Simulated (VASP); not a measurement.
# MoS2 (P6_3/mmc) in VASP: notebook, part 2 of 2

VASP 6.6.1.

## 4. Single point, PBEsol

This run uses another cell than the first one, of 19.56 Å³/atom.

File INCAR:

```
SYSTEM = MoS2
PREC = Accurate
ENCUT = 520
EDIFF = 1E-6
ISMEAR = 1
SIGMA = 0.116
LREAL = .False.
LASPH = .True.
NELM = 100
ALGO = Normal
ISIF = 2
LWAVE = .False.
LCHARG = .True.
GGA = PS
LELF = .True.
LVHAR = .True.
NBANDS = 35
```

File KPOINTS:

```
Automatic mesh
0
Gamma
  12 12 2
  0 0 0
```

File POSCAR:

```
MoS2
1.0
    3.2673000000      0.0000000000      0.0000000000
   -1.6336500000      2.8295648018      0.0000000000
    0.0000000000      0.0000000000     12.6960000000
Mo S
2 4
Direct
    0.3333333333      0.6666666667      0.2500000000
    0.6666666667      0.3333333333      0.7500000000
    0.3333333333      0.6666666667      0.6259932117
    0.6666666667      0.3333333333      0.1259932117
    0.3333333333      0.6666666667      0.8740067883
    0.6666666667      0.3333333333      0.3740067883
```

Potentials or basis: VASP PAW PBE potentials, release 64 (Mo_sv, S).

On the command line:

```sh
$ cat potpaw_PBE.64/Mo_sv/POTCAR potpaw_PBE.64/S/POTCAR > POTCAR
$ mpirun -np 1 vasp_std > vasp.out
```

OUTCAR:

```text
SYSTEM = MoS2
   PREC = Accurate
   ENCUT = 520
   EDIFF = 1E-6
   ISMEAR = 1
   LREAL = .False.
   LASPH = .True.
   NELM = 100
   ISIF = 2
   GGA = PS

 ion  position               nearest neighbor table
   1  0.333  0.667  0.250-   4 2.46   6 2.46   4 2.46   6 2.46   4 2.46   6 2.46
   2  0.667  0.333  0.750-   3 2.46   5 2.46   3 2.46   5 2.46   3 2.46   5 2.46
   3  0.333  0.667  0.626-   2 2.46   2 2.46   2 2.46
   4  0.667  0.333  0.126-   1 2.46   1 2.46   1 2.46
   5  0.333  0.667  0.874-   2 2.46   2 2.46   2 2.46
   6  0.667  0.333  0.374-   1 2.46   1 2.46   1 2.46

[... 1120 lines left out ...]
  -------------------------------------------------------------------------------------
  Total       -8.8152322     -8.8152322     -6.3234189     -0.0000000     -0.0000000      0.0000000
  in kB     -120.3285737   -120.3285737    -86.3151368     -0.0000000     -0.0000000      0.0000000
  external PRESSURE =    -108.9907614 kB  Pullay stress =       0.0000000 kB

 VOLUME and BASIS-vectors are now :
 -----------------------------------------------------------------------------
  energy-cutoff  :      520.00
  volume of cell :      117.37
      direct lattice vectors                 reciprocal lattice vectors
     3.267300000  0.000000000  0.000000000     0.306063110  0.176705619  0.000000000
    -1.633650000  2.829564802  0.000000000     0.000000000  0.353411238  0.000000000
     0.000000000  0.000000000 12.696000000     0.000000000  0.000000000  0.078764965

 POSITION                                       TOTAL-FORCE (eV/Angst)
 -----------------------------------------------------------------------------------
     -0.00000      1.88638      3.17400        -0.000000      0.000000     -0.000000
      1.63365      0.94319      9.52200         0.000000     -0.000000     -0.000000
     -0.00000      1.88638      7.94761        -0.000000      0.000000      0.968576
      1.63365      0.94319      1.59961        -0.000000     -0.000000      0.968576
     -0.00000      1.88638     11.09639        -0.000000      0.000000     -0.968576
      1.63365      0.94319      4.74839         0.000000     -0.000000     -0.968576
 -----------------------------------------------------------------------------------
    total drift:                               -0.000000      0.000000     -0.000000

  FREE ENERGIE OF THE ION-ELECTRON SYSTEM (eV)
  ---------------------------------------------------
  free  energy   TOTEN  =       -46.5188328243 eV

  energy  without entropy=      -46.5188706125  energy(sigma->0) =      -46.51884542
```

OSZICAR:

```text
N       E                     dE             d eps       ncg     rms          rms(c)
DAV:   1     0.427875984769E+03    0.42788E+03   -0.29048E+04  2948   0.139E+03
DAV:   2    -0.261327317290E+02   -0.45401E+03   -0.43924E+03  3203   0.357E+02
DAV:   3    -0.493588983466E+02   -0.23226E+02   -0.22788E+02  3255   0.727E+01
DAV:   4    -0.498505431437E+02   -0.49164E+00   -0.49011E+00  3233   0.106E+01
DAV:   5    -0.498598031244E+02   -0.92600E-02   -0.92579E-02  3152   0.149E+00    0.302E+01
DAV:   6    -0.475854069738E+02    0.22744E+01   -0.14895E+01  2893   0.239E+01    0.118E+01
DAV:   7    -0.469230847007E+02    0.66232E+00   -0.66549E+00  2881   0.158E+01    0.715E+00
DAV:   8    -0.465225078232E+02    0.40058E+00   -0.92590E-01  2909   0.620E+00    0.265E+00
DAV:   9    -0.465274661443E+02   -0.49583E-02   -0.11449E-01  3036   0.167E+00    0.114E+00
DAV:  10    -0.465191453774E+02    0.83208E-02   -0.34016E-02  2868   0.126E+00    0.433E-01
DAV:  11    -0.465190818416E+02    0.63536E-04   -0.20113E-03  2924   0.241E-01    0.255E-01
DAV:  12    -0.465188382468E+02    0.24359E-03   -0.53817E-04  2927   0.133E-01    0.102E-01
DAV:  13    -0.465188287189E+02    0.95279E-05   -0.17388E-04  3072   0.707E-02    0.156E-02
DAV:  14    -0.465188319764E+02   -0.32575E-05   -0.81269E-06  2636   0.146E-02    0.155E-02
DAV:  15    -0.465188328243E+02   -0.84792E-06   -0.11934E-06  2324   0.560E-03
   1 F= -.46518833E+02 E0= -.46518845E+02  d E =0.377882E-04
```

It took 2.1 min on 1 thread of Intel Xeon Platinum 8375C at 2.90GHz (Ice Lake), shared host; peak memory 0.28 GiB.

Results:

```yaml
Free_energy: -46.5188 eV
Pressure: -10.9 GPa
Largest_force: 0.969 eV/Å
Band_gap_on_the_k_mesh: 0.81 eV (least direct gap 1.42 eV)
```

Forces on the atoms (eV/Å):
```
Mo   0.000  0.000  0.000
Mo   0.000  0.000  0.000
S    0.000  0.000  0.969
S    0.000  0.000  0.969
S    0.000  0.000 -0.969
S    0.000  0.000 -0.969
```

Caveat: the cell stands under tension; the PAW data sets were made with another functional, which shifts forces and pressure a little; this functional lacks dispersion, which binds the layers, so the pressure and a relaxed spacing across them are unreliable. PBEsol gaps usually lie below the measured ones, often by a third to a half.

## 5. Single point, PBEsol

This run uses another cell than the first one, of 19.76 Å³/atom.

File INCAR:

```
SYSTEM = MoS2
PREC = Accurate
ENCUT = 520
EDIFF = 1E-7
ISMEAR = 1
SIGMA = 0.153
LREAL = .False.
LASPH = .True.
NELM = 80
ALGO = Normal
ISIF = 2
LWAVE = .False.
LCHARG = .False.
GGA = PS
NBANDS = 35
```

File KPOINTS:

```
regular mesh
0
Gamma
  12 12 2
  0 0 0
```

POSCAR, as its differences from that of step 4:

```diff
@@ -2,5 +2,5 @@
 1.0
-    3.2673000000      0.0000000000      0.0000000000
-   -1.6336500000      2.8295648018      0.0000000000
-    0.0000000000      0.0000000000     12.6960000000
+    3.2359000000      0.0000000000      0.0000000000
+   -1.6179500000      2.8023716041      0.0000000000
+    0.0000000000      0.0000000000     13.0731000000
 Mo S
```

On the command line:

```sh
$ cat potpaw_PBE.64/Mo_sv/POTCAR potpaw_PBE.64/S/POTCAR > POTCAR
$ mpirun -np 1 vasp_std > vasp.out
```

It took 2.4 min on 1 thread of Intel Xeon Platinum 8375C at 2.90GHz (Ice Lake), shared host; peak memory 0.29 GiB.

The run converged. Its results:

| Quantity | Value |
| --- | --- |
| Free energy | -46.4408 eV |
| Pressure | -12.2 GPa |
| Largest force | 1.541 eV/Å |
| Band gap on the k mesh | 1.06 eV (least direct gap 1.57 eV) |

Forces on the atoms (eV/Å):
```
Mo   0.000  0.000  0.000
Mo   0.000  0.000  0.000
S    0.000  0.000  1.541
S    0.000  0.000  1.541
S    0.000  0.000 -1.541
S    0.000  0.000 -1.541
```

Stress tensor (GPa, compression positive):
```
-11.31   0.00   0.00
  0.00 -11.31   0.00
  0.00   0.00 -14.03
```

Levels at points of the mesh, in eV from the valence-band top:
| k point | band 22 | band 23 | band 24 | band 25 | band 26 | band 27 | band 28 | band 29 | band 30 | band 31 |
| --- | --- | --- | --- | --- | --- | --- | --- | --- | --- | --- |
| (0.00, 0.00, 0.00) | -1.68 | -1.68 | -1.23 | -0.83 | 0.00 | 2.19 | 2.19 | 2.21 | 2.21 | 2.28 |
| (0.50, 0.00, 0.00) | -2.22 | -1.33 | -1.21 | -1.05 | -0.98 | 1.72 | 1.74 | 2.07 | 2.27 | 2.87 |
| (0.00, 0.00, 0.50) | -1.69 | -1.69 | -1.69 | -0.23 | -0.23 | 2.20 | 2.20 | 2.20 | 2.20 | 2.34 |
| (0.50, 0.00, 0.50) | -2.31 | -1.27 | -1.27 | -1.01 | -1.01 | 1.73 | 1.73 | 2.17 | 2.17 | 3.18 |

Caveat: the cell stands under tension; the PAW data sets were made with another functional, which shifts forces and pressure a little; this functional lacks dispersion, which binds the layers, so the pressure and a relaxed spacing across them are unreliable. A k mesh can miss the band edges.

## 6. The runs side by side

```tsv
cell	smearing	gap on the mesh (eV)	pressure (GPa)	largest force (eV/Å)
a = 3.016, b = 3.016, c = 13.073 Å, angles 90.0, 90.0, 120.0°, 6 atoms	methfessel-paxton 0.171 eV	1.20	6.4	0.30
a = 3.110, b = 3.110, c = 12.319 Å, angles 90.0, 90.0, 120.0°, 6 atoms	methfessel-paxton 0.133 eV	0.92	6.9	0.86
a = 3.267, b = 3.267, c = 12.696 Å, angles 90.0, 90.0, 120.0°, 6 atoms	methfessel-paxton 0.116 eV	0.81	-10.9	0.97
a = 3.236, b = 3.236, c = 13.073 Å, angles 90.0, 90.0, 120.0°, 6 atoms	methfessel-paxton 0.153 eV	1.06	-12.2	1.54
```

Alike in all rows: task single point; level PBEsol; potentials or basis VASP PAW PBE potentials, release 64 (Mo_sv, S); no spin polarisation; k mesh 12 × 12 × 2; cutoff (eV) 520.

Caveats: the PAW data sets were made with another functional, which shifts forces and pressure a little; this functional lacks dispersion, which binds the layers, so the pressure and a relaxed spacing across them are unreliable; the cell stands under pressure (at least some runs); the cell stands under tension (at least some runs).

Total energies depend on the potentials used, so only differences within one code and one set of settings carry meaning.
